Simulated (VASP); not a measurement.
# ScSi11N15 (a cell with a defect) in VASP: notebook

Aim: see how the results for ScSi11N15 (a cell with a defect) move with the level of theory and the settings. Levels: LDA, PBE. Tasks: single point.

Program: VASP 6.6.1. These are calculated values, not measurements. Logs are shortened: lines on timing, memory, paths and dates and some standing lists are left out, and cuts for length are marked.

### 1 The cell of the first run

The cell holds a defect, 27 atoms: a = 7.663 Å, b = 7.663 Å, c = 5.852 Å, α = 90.00°, β = 90.00°, γ = 120.00°.

### 2 Single point, LDA

File INCAR:

```
  PREC = Accurate
  ENCUT = 520
  EDIFF = 1E-6
  ISMEAR = -1
  SIGMA = 0.01
  LREAL = F
  LASPH = T
  NELM = 120
  ALGO = Normal
  ISIF = 2
  LWAVE = F
  LCHARG = T
  LELF = T
  LVHAR = T
  NBANDS = 84
  GGA_COMPAT = F
```

File KPOINTS:

```
Automatic mesh
0
Gamma
  1 1 1
  0.25 0.25 0.25
```

File POSCAR:

```
ScSi11N15
1.0
    7.6633883346      0.0000000000      0.0000000000
   -3.8316941673      6.6366889768      0.0000000000
    0.0000000000      0.0000000000      5.8522779955
Si N Sc
11 15 1
Direct
    0.2328045477      0.8229239241      0.3743638130
    0.3895577606      0.2251694285      0.1255129687
    0.8226309578      0.5884404629      0.1251787069
    0.1744518090      0.4095187685      0.3683170984
    0.5942102580      0.7640977314      0.3738173328
    0.7652770719      0.1730314631      0.1249272828
    0.2326669779      0.8229582911      0.8733505925
    0.8385898878      0.5880246949      0.6245497668
    0.1747224360      0.4097952584      0.8793434393
    0.5944108520      0.7650485491      0.8732977766
    0.7807696840      0.1812230940      0.6238407350
    0.3374999979      0.6679404415      0.3681815130
    0.6550916805      0.3263484201      0.1263403056
    0.9697810807      0.6621909438      0.3698157453
    0.2965265499      0.9656827253      0.1241472738
    0.6779795621      0.7058655762      0.1233949732
    0.3210147607      0.3034957141      0.3593854957
    0.0223269576      0.3395111665      0.1237090309
    0.7051962863      0.0300004668      0.3776662959
    0.3376486248      0.6681479652      0.8754597191
    0.9693398465      0.6619190222      0.8802831984
    0.2927368684      0.9528168337      0.6240339230
    0.6682099164      0.6842406240      0.6243421854
    0.3215167459      0.3038911835      0.8916588579
    0.0369702565      0.3392694926      0.6237608984
    0.7031372793      0.0314450061      0.8711801405
    0.4475065982      0.2557184892      0.6254999162
```

Potentials or basis: VASP PAW LDA potentials, release 64 (Si, N, Sc_sv).

Run with:

```bash
$ cat potpaw_LDA.64/Si/POTCAR potpaw_LDA.64/N/POTCAR potpaw_LDA.64/Sc_sv/POTCAR > POTCAR
$ mpirun -np 1 vasp_std > vasp.out
```

OUTCAR:

```text
PREC = Accurate
   ENCUT = 520
   EDIFF = 1E-6
   ISMEAR = -1
   LREAL = F
   LASPH = T
   NELM = 120
   ISIF = 2

 ion  position               nearest neighbor table
   1  0.233  0.823  0.374-  22 1.70  12 1.73  15 1.75  14 1.76   7 2.92   7 2.93   4 2.97   8 3.01
                             5 3.02   2 3.06   3 3.10  27 3.23
   2  0.390  0.225  0.126-  24 1.68  17 1.68  15 1.74  13 1.78  27 2.95  27 2.95   4 3.01   9 3.02
                             1 3.06   7 3.07   3 3.09   6 3.10
   3  0.823  0.588  0.125-  21 1.73  14 1.73  16 1.74  13 1.76   8 2.93   8 2.93   6 2.99   5 3.06
                            10 3.07   2 3.09   1 3.10   7 3.10
   4  0.174  0.410  0.368-  17 1.68  12 1.73  25 1.75  18 1.75   9 2.86   1 2.97   9 2.99   5 3.00
                             2 3.01  11 3.02   6 3.08  27 3.24
   5  0.594  0.764  0.374-  12 1.72  16 1.75  19 1.77  23 1.79  10 2.92  10 2.93   4 3.00   1 3.02
                             3 3.06   6 3.09  11 3.14
   6  0.765  0.173  0.125-  18 1.73  13 1.76  26 1.76  19 1.76  11 2.92  11 2.93   3 2.99   4 3.08
                             9 3.08   5 3.09  10 3.09   2 3.10
   7  0.233  0.823  0.873-  22 1.70  20 1.73  15 1.75  21 1.76   1 2.92   1 2.93   9 2.97   8 3.01
                            10 3.02   2 3.07   3 3.10  27 3.22
   8  0.839  0.588  0.625-  14 1.73  21 1.73  23 1.79  27 2.80  11 2.92   3 2.93   3 2.93   7 3.01
                             1 3.01
   9  0.175  0.410  0.879-  24 1.69  20 1.73  18 1.75  25 1.75   4 2.86   7 2.97   4 2.99  10 3.00
                             2 3.02  11 3.02   6 3.08  27 3.23
  10  0.594  0.765  0.873-  20 1.72  16 1.75  26 1.78  23 1.78   5 2.92   5 2.93   9 3.00   7 3.02
                             3 3.07   6 3.09  11 3.13
  11  0.781  0.181  0.624-  25 1.72  19 1.76  26 1.76  27 2.88   8 2.92   6 2.92   6 2.93   4 3.02
                             9 3.02  10 3.13   5 3.14
  12  0.337  0.668  0.368-   5 1.72   1 1.73   4 1.73
  13  0.655  0.326  0.126-   6 1.76   3 1.76   2 1.78
  14  0.970  0.662  0.370-   8 1.73   3 1.73   1 1.76
  15  0.297  0.966  0.124-   2 1.74   1 1.75   7 1.75
  16  0.678  0.706  0.123-   3 1.74   5 1.75  10 1.75
  17  0.321  0.303  0.359-   2 1.68   4 1.68  27 1.96
  18  0.022  0.340  0.124-   6 1.73   9 1.75   4 1.75
  19  0.705  0.030  0.378-  11 1.76   6 1.76   5 1.77
  20  0.338  0.668  0.875-  10 1.72   9 1.73   7 1.73
  21  0.969  0.662  0.880-   8 1.73   3 1.73   7 1.76
  22  0.293  0.953  0.624-   7 1.70   1 1.70  27 2.01
  23  0.668  0.684  0.624-  10 1.78   5 1.79   8 1.79
  24  0.322  0.304  0.892-   2 1.68   9 1.69  27 1.96
  25  0.037  0.339  0.624-  11 1.72   4 1.75   9 1.75
  26  0.703  0.031  0.871-  11 1.76   6 1.76  10 1.78
  27  0.448  0.256  0.625-  24 1.96  17 1.96  22 2.01   8 2.80  11 2.88   2 2.95   2 2.95   7 3.22
                             1 3.23   9 3.23   4 3.24

  LATTYP: Found a hexagonal cell.
 ALAT       =     7.6633883346
 C/A-ratio  =     0.7636671587

  Lattice vectors:

 A1 = (   7.6633883346,   0.0000000000,   0.0000000000)
 A2 = (  -3.8316941673,   6.6366889768,   0.0000000000)
 A3 = (   0.0000000000,   0.0000000000,   5.8522779955)

Analysis of symmetry for initial positions (statically):
=====================================================================
 Subroutine PRICEL returns:
 Original cell was already a primitive cell.

 Routine SETGRP: Setting up the symmetry group for a
 hexagonal supercell.

 Subroutine GETGRP returns: Found  1 space group operations
 (whereof  1 operations were pure point group operations)
 out of a pool of 24 trial point group operations.

The static configuration has the point symmetry C_1 .

Analysis of symmetry for dynamics (positions and initial velocities):
=====================================================================
 Subroutine PRICEL returns:
 Original cell was already a primitive cell.

 Routine SETGRP: Setting up the symmetry group for a
 hexagonal supercell.

 Subroutine GETGRP returns: Found  1 space group operations
 (whereof  1 operations were pure point group operations)
 out of a pool of 24 trial point group operations.

The dynamic configuration has the point symmetry C_1 .

 Subroutine INISYM returns: Found  1 space group operations
 (whereof  1 operations are pure point group operations),
 and found     1 'primitive' translations

----------------------------------------------------------------------------------------

                                     Primitive cell

  volume of cell :     297.6441

  direct lattice vectors                    reciprocal lattice vectors
     7.663388335  0.000000000  0.000000000     0.130490581  0.075338772  0.000000000
    -3.831694167  6.636688977  0.000000000     0.000000000  0.150677545  0.000000000
     0.000000000  0.000000000  5.852277995     0.000000000  0.000000000  0.170873633

  length of vectors
     7.663388335  7.663388335  5.852277995     0.150677545  0.150677545  0.170873633

[... 77 lines left out ...]
   EDIFFG = 0.1E-04   stopping-criterion for IOM
   NSW    =      0    number of steps for IOM
   IBRION =     -1    ionic relax: 0-MD 1-quasi-New 2-CG
   NFREE  =      0    steps in history (QN), initial steepest desc. (CG)
   ISIF   =      2    stress and relaxation
   ISYM   =      2    0-nonsym 1-usesym 2-fastsym
   POTIM  = 0.5000    time-step for ionic-motion
   TEBEG  =    0.0;   TEEND  =   0.0 temperature during run
   PSTRESS=    0.0 pullay stress
   NELECT =     130.0000    total number of electrons
   NUPDOWN=      -1.0000    fix difference up-down
   EMIN   =  10.00;   EMAX   =-10.00  energy-range for DOS
   EFERMI =   0.00;   METHOD = LEGACY
   ISMEAR =    -1;   SIGMA  =   0.01  broadening in eV -4-tet -1-fermi 0-gaus
   EFERMI_NEDOS =   21; number of points for ismear=-14 and -15
   IALGO  =     38    algorithm
   IMIX   =      4    mixing-type and parameters
     AMIX     =   0.40;   BMIX     =  1.00
     AMIX_MAG =   1.60;   BMIX_MAG =  1.00
  volume/ion in A,a.u.               =      11.02        74.39
  Fermi-wavevector in a.u.,A,eV,Ry     =   1.242101  2.347230 20.991267  1.542815
  Thomas-Fermi vector in A             =   2.376470
   LORBIT       =      0    0 simple, 1 ext, 2 COOP (PROOUT), +10 PAW based schemes
   GGA     = CA    functional components
   LHFCALC =     F    Hartree Fock is set to
   AEXX    =    0.0000 exact exchange contribution
   IVDW    =     0    specifies the selected vdW correction
   LEPSILON=     F    determine dielectric tensor
   LRPA    =     F    only Hartree local field effects (RPA)
 non-spin polarized calculation
  energy-cutoff  :      520.00
  volume of cell :      297.64
 maximum number of plane-waves:      8005
 NGX is ok and might be reduce to    60
   NGX = 29   NGY = 29   NGZ = 21

 number of electron     130.0000002 magnetization

 Free energy of the ion-electron system (eV)
  ---------------------------------------------------
  ext. energy  EPLUGINS =         0.00000000
  ---------------------------------------------------
  free energy    TOTEN  =      -241.06723235 eV

  energy without entropy =     -241.06723235  energy(sigma->0) =     -241.06723235

 E-fermi :   6.1802     XC(G=0): -11.0223

 val. band max:        5.8031885741   @ k =   0.2500   0.2500   0.2500
 cond. band min:       8.1819758786   @ k =  -0.2500   0.5000   0.2500
 fundamental gap:      2.3787873045
 Fermi energy:         6.1802440753

 k-point     1 :       0.2500    0.2500    0.2500
  band No.  band energies     occupation
      1     -40.9715      2.00000
      2     -20.2475      2.00000
      3     -20.1271      2.00000
      4     -20.0248      2.00000
      5     -11.2044      2.00000
      6     -10.8143      2.00000
[... 69 lines left out ...]
     76      11.8047      0.00000
     77      11.8913      0.00000

 k-point     2 :      -0.2500    0.5000    0.2500
  band No.  band energies     occupation
      1     -40.9715      2.00000
      2     -20.2475      2.00000
      3     -20.1271      2.00000
      4     -20.0248      2.00000
      5     -11.2332      2.00000
      6     -10.8205      2.00000
[... 312 lines left out ...]
 k-point     6 :       0.5000   -0.2500    0.2500
  band No.  band energies     occupation
      1     -40.9715      2.00000
      2     -20.2475      2.00000
      3     -20.1271      2.00000
      4     -20.0248      2.00000
      5     -11.1956      2.00000
      6     -10.8454      2.00000
[... 69 lines left out ...]
     76      11.6992      0.00000
     77      11.8628      0.00000
 [bands above 77 left out]

------------------------ aborting loop because EDIFF is reached ----------------------------------------

  FORCE on cell =-STRESS in cart. coord.  units (eV):
  Direction    XX          YY          ZZ          XY          YZ          ZX
  --------------------------------------------------------------------------------------
  -------------------------------------------------------------------------------------
  Total       -2.8676703    -11.0232957     -7.1396696      1.5724073     -0.0023013     -0.1354479
  in kB      -15.4362769    -59.3368918    -38.4318644      8.4640535     -0.0123878     -0.7290976
  external PRESSURE =     -37.7350110 kB  Pullay stress =       0.0000000 kB

 VOLUME and BASIS-vectors are now :
 -----------------------------------------------------------------------------
  energy-cutoff  :      520.00
  volume of cell :      297.64
      direct lattice vectors                 reciprocal lattice vectors
     7.663388335  0.000000000  0.000000000     0.130490581  0.075338772  0.000000000
    -3.831694167  6.636688977  0.000000000     0.000000000  0.150677545  0.000000000
     0.000000000  0.000000000  5.852277995     0.000000000  0.000000000  0.170873633

 POSITION                                       TOTAL-FORCE (eV/Angst)
 -----------------------------------------------------------------------------------
     -1.36912      5.46149      2.19088         0.007920     -0.062693     -0.000792
      2.12255      1.49438      0.73454        -0.017027      0.070198     -0.014650
      4.04942      3.90530      0.73258        -0.040598     -0.000790     -0.048744
     -0.23226      2.71785      2.15549         0.010285      0.061099      0.042559
      1.62588      5.07108      2.18768         0.002020      0.019825      0.031382
      5.20161      1.14836      0.73111         0.086232      0.039422     -0.042125
[... 19 lines left out ...]
      5.26793      0.20869      5.09839         0.046800     -0.049964      0.172848
      2.44958      1.69712      3.66060        -0.202275      0.036002     -0.022018
 -----------------------------------------------------------------------------------
    total drift:                                0.000563      0.000301      0.000213

  FREE ENERGIE OF THE ION-ELECTRON SYSTEM (eV)
  ---------------------------------------------------
  free  energy   TOTEN  =      -241.0672323490 eV

  energy  without entropy=     -241.0672323490  energy(sigma->0) =     -241.06723235
```

Wall time 3.9 min (1 thread of Intel Xeon (Emerald Rapids), shared host); peak memory 0.38 GiB.

Results:

| Item | Value |
| --- | --- |
| Free energy | -241.0672 eV |
| Pressure | -3.8 GPa |
| Largest force | 0.255 eV/Å |
| Band gap on the k mesh | 2.38 eV |

Forces on the atoms (eV/Å):
```
Si   0.008 -0.063 -0.001
Si  -0.017  0.070 -0.015
Si  -0.041 -0.001 -0.049
Si   0.010  0.061  0.043
Si   0.002  0.020  0.031
Si   0.086  0.039 -0.042
Si  -0.008 -0.087  0.070
Si   0.073  0.170  0.073
Si   0.021  0.031 -0.061
Si  -0.009  0.034  0.023
Si   0.195 -0.041  0.046
N   -0.040 -0.009  0.061
N    0.065  0.056 -0.015
N    0.024  0.006  0.111
N    0.019 -0.106 -0.007
N   -0.036 -0.082  0.049
N    0.072  0.002 -0.143
N   -0.065 -0.096  0.032
N   -0.086  0.096 -0.220
N   -0.061 -0.015  0.072
N    0.081  0.022 -0.235
N    0.053 -0.080 -0.037
N   -0.119 -0.012 -0.063
N    0.020  0.023  0.085
N   -0.094 -0.025  0.040
N    0.047 -0.050  0.173
Sc  -0.202  0.036 -0.022
```

Stress tensor (GPa, compression positive):
```
-1.54  0.85 -0.07
 0.85 -5.93  0.00
-0.07  0.00 -3.84
```

Levels at points of the mesh, in eV from the valence-band top:
| k point | band 62 | band 63 | band 64 | band 65 | band 66 | band 67 | band 68 | band 69 |
| --- | --- | --- | --- | --- | --- | --- | --- | --- |
| (0.25, 0.25, 0.25) | -0.63 | -0.54 | -0.23 | 0.00 | 2.39 | 3.81 | 4.24 | 4.55 |

### 3 Single point, PBE

File INCAR:

```
SYSTEM = ScSi11N15
ALGO = Normal
EDIFF = 1E-6
ENCUT = 520
GGA = PE
GGA_COMPAT = .FALSE.
ISIF = 2
ISMEAR = -1
LASPH = .TRUE.
LCHARG = .FALSE.
LREAL = .FALSE.
LWAVE = .FALSE.
NBANDS = 84
NELECT = 128.0
NELM = 120
PREC = Accurate
SIGMA = 0.01
```

File KPOINTS:

```
k-points
0
G
  1 1 1
  0 0 0
```

File POSCAR:

```
ScSi11N15
1.0
    7.6633883346      0.0000000000      0.0000000000
   -3.8316941673      6.6366889768      0.0000000000
    0.0000000000      0.0000000000      5.8522779955
Si N Sc
11 15 1
Direct
    0.2197799436      0.8078216193      0.3617209854
    0.3935949387      0.2251056367      0.1245794745
    0.8078939209      0.5881577638      0.1255640251
    0.1726806908      0.3942352035      0.3712947020
    0.5830376072      0.7722045085      0.3627697247
    0.7639255156      0.1845774743      0.1250797376
    0.2197917595      0.8076288959      0.8862697908
    0.9376124705      0.7520270125      0.6248973473
    0.1739251731      0.3943697319      0.8757020942
    0.5833300988      0.7729594510      0.8848374521
    0.8078980787      0.0855795343      0.6241743311
    0.3265368087      0.6569163966      0.3784323420
    0.6539209680      0.3311275072      0.1296467665
    0.9560988653      0.6598705349      0.3661180590
    0.2963745746      0.9628055781      0.1241065282
    0.6689570413      0.7097710946      0.1238205515
    0.3357733875      0.3043361382      0.3702895528
    0.0247335283      0.3237957412      0.1230962906
    0.6778513115      0.0340949733      0.3711484237
    0.3268981145      0.6570277982      0.8640186849
    0.9554610851      0.6595743389      0.8840702414
    0.2175661422      0.9233402071      0.6245752051
    0.7252417451      0.7886705303      0.6242400070
    0.3399990421      0.3075165637      0.8785317535
    0.0266229185      0.3072189055      0.6241449074
    0.6772399220      0.0355823414      0.8770994144
    0.4580037823      0.2308299176      0.6226733726
```

Potentials or basis: VASP PAW PBE potentials, release 64 (Si, N, Sc_sv).

Run with:

```bash
$ cat potpaw_PBE.64/Si/POTCAR potpaw_PBE.64/N/POTCAR potpaw_PBE.64/Sc_sv/POTCAR > POTCAR
$ mpirun -np 1 vasp_gam > vasp.out
```

Run time: 89 s. Hardware: 1 thread of Intel Xeon 8481C, shared host; peak memory 0.41 GiB.

The run converged. Its results:

```yaml
Free_energy: -229.9932 eV
Largest_force: 1.147 eV/Å
```

Forces on the atoms (eV/Å):
```
Si  -0.327  0.148  0.236
Si   0.024  0.028 -0.032
Si   0.009 -0.017 -0.066
Si  -0.412 -0.092 -0.031
Si   0.261  0.022  0.069
Si   0.208  0.017 -0.099
Si  -0.282  0.111 -0.161
Si   0.319 -0.272  0.016
Si  -0.412 -0.070  0.043
Si   0.225 -0.015 -0.041
Si  -0.334 -0.029  0.033
N   -0.044 -0.038  0.024
N   -0.139  0.020 -0.047
N   -0.107  0.422  0.400
N    0.198 -0.428 -0.023
N   -0.418 -0.030  0.012
N    0.562 -0.302 -0.198
N    0.114  0.164  0.040
N    0.368  0.233  0.364
N   -0.052  0.016  0.158
N   -0.060  0.415 -0.450
N   -0.329 -1.098 -0.041
N   -0.249  0.670  0.001
N    0.563 -0.339  0.144
N    0.644 -0.336 -0.051
N    0.390  0.161 -0.341
Sc  -0.720  0.638  0.041
```

Levels at points of the mesh, in eV from the Fermi level:
```tsv
k point	band 61	band 62	band 63	band 64	band 65	band 66	band 67	band 68
(0.00, 0.00, 0.00)	-1.10	-0.61	-0.38	-0.32	2.96	3.07	3.32	3.71
```

Caveat: the k points lie up to 1.07 Å⁻¹ apart, too coarse for converged energies, forces and pressures; the cell carries a net charge on a neutralising background, which shifts energy and pressure; the cell is charged against a uniform background, so pressure and absolute levels hang on convention.

### 4 Single point, PBE

File INCAR:

```
SYSTEM = ScSi11N15
PREC = Accurate
ENCUT = 520
EDIFF = 1E-6
ISMEAR = 0
SIGMA = 0.01
LREAL = .FALSE.
LASPH = .TRUE.
NELM = 120
ALGO = Normal
ISIF = 2
LWAVE = .FALSE.
LCHARG = .FALSE.
GGA = PE
NBANDS = 84
GGA_COMPAT = .FALSE.
```

File KPOINTS:

```
Automatic mesh
0
Gamma
  1 1 1
  0.25 0.25 0.25
```

File POSCAR:

```
ScSi11N15
1.0
    7.6633883346      0.0000000000      0.0000000000
   -3.8316941673      6.6366889768      0.0000000000
    0.0000000000      0.0000000000      5.8522779955
Si N Sc
11 15 1
Direct
    0.2328045477      0.8229239241      0.3743638130
    0.3895577606      0.2251694285      0.1255129687
    0.8226309578      0.5884404629      0.1251787069
    0.1744518090      0.4095187685      0.3683170984
    0.5942102580      0.7640977314      0.3738173328
    0.7652770719      0.1730314631      0.1249272828
    0.2326669779      0.8229582911      0.8733505925
    0.8385898878      0.5880246949      0.6245497668
    0.1747224360      0.4097952584      0.8793434393
    0.5944108520      0.7650485491      0.8732977766
    0.7807696840      0.1812230940      0.6238407350
    0.3374999979      0.6679404415      0.3681815130
    0.6550916805      0.3263484201      0.1263403056
    0.9697810807      0.6621909438      0.3698157453
    0.2965265499      0.9656827253      0.1241472738
    0.6779795621      0.7058655762      0.1233949732
    0.3210147607      0.3034957141      0.3593854957
    0.0223269576      0.3395111665      0.1237090309
    0.7051962863      0.0300004668      0.3776662959
    0.3376486248      0.6681479652      0.8754597191
    0.9693398465      0.6619190222      0.8802831984
    0.2927368684      0.9528168337      0.6240339230
    0.6682099164      0.6842406240      0.6243421854
    0.3215167459      0.3038911835      0.8916588579
    0.0369702565      0.3392694926      0.6237608984
    0.7031372793      0.0314450061      0.8711801405
    0.4475065982      0.2557184892      0.6254999162
```

Run with:

```bash
$ cat potpaw_PBE.64/Si/POTCAR potpaw_PBE.64/N/POTCAR potpaw_PBE.64/Sc_sv/POTCAR > POTCAR
$ mpirun -np 1 vasp_std > vasp.out
```

Wall time 7 min (1 thread of Intel Xeon 8481C, shared host); peak memory 0.48 GiB.

Results (log left out):

```yaml
Free_energy: -218.3875 eV
Pressure: 4.0 GPa
Largest_force: 0.246 eV/Å
Band_gap_on_the_k_mesh: 2.42 eV
```

Forces on the atoms (eV/Å):
```
Si  -0.001 -0.050  0.010
Si  -0.066  0.074 -0.014
Si  -0.043 -0.020 -0.048
Si  -0.012  0.029  0.015
Si   0.030  0.009  0.043
Si   0.090  0.034 -0.041
Si  -0.019 -0.076  0.062
Si   0.115  0.014  0.074
Si  -0.001 -0.003 -0.033
Si   0.020  0.028  0.015
Si   0.071  0.076  0.046
N   -0.036  0.000  0.057
N    0.049  0.045 -0.013
N    0.014  0.034  0.105
N   -0.003 -0.087 -0.010
N    0.010 -0.023  0.047
N    0.007 -0.038 -0.144
N   -0.099 -0.106  0.031
N   -0.059  0.077 -0.205
N   -0.057 -0.007  0.069
N    0.071  0.050 -0.230
N    0.000 -0.061 -0.039
N   -0.082 -0.009 -0.065
N   -0.045 -0.016  0.087
N   -0.078 -0.049  0.041
N    0.066 -0.070  0.158
Sc   0.060  0.145 -0.021
```

Stress tensor (GPa, compression positive):
```
 6.01  0.89 -0.08
 0.89  1.57  0.00
-0.08  0.00  4.54
```

Levels at points of the mesh, in eV from the valence-band top:
```
           k point  band 62  band 63  band 64  band 65  band 66  band 67  band 68  band 69
(0.25, 0.25, 0.25)    -0.61    -0.52    -0.22     0.00     2.43     3.92     4.38     4.68
```
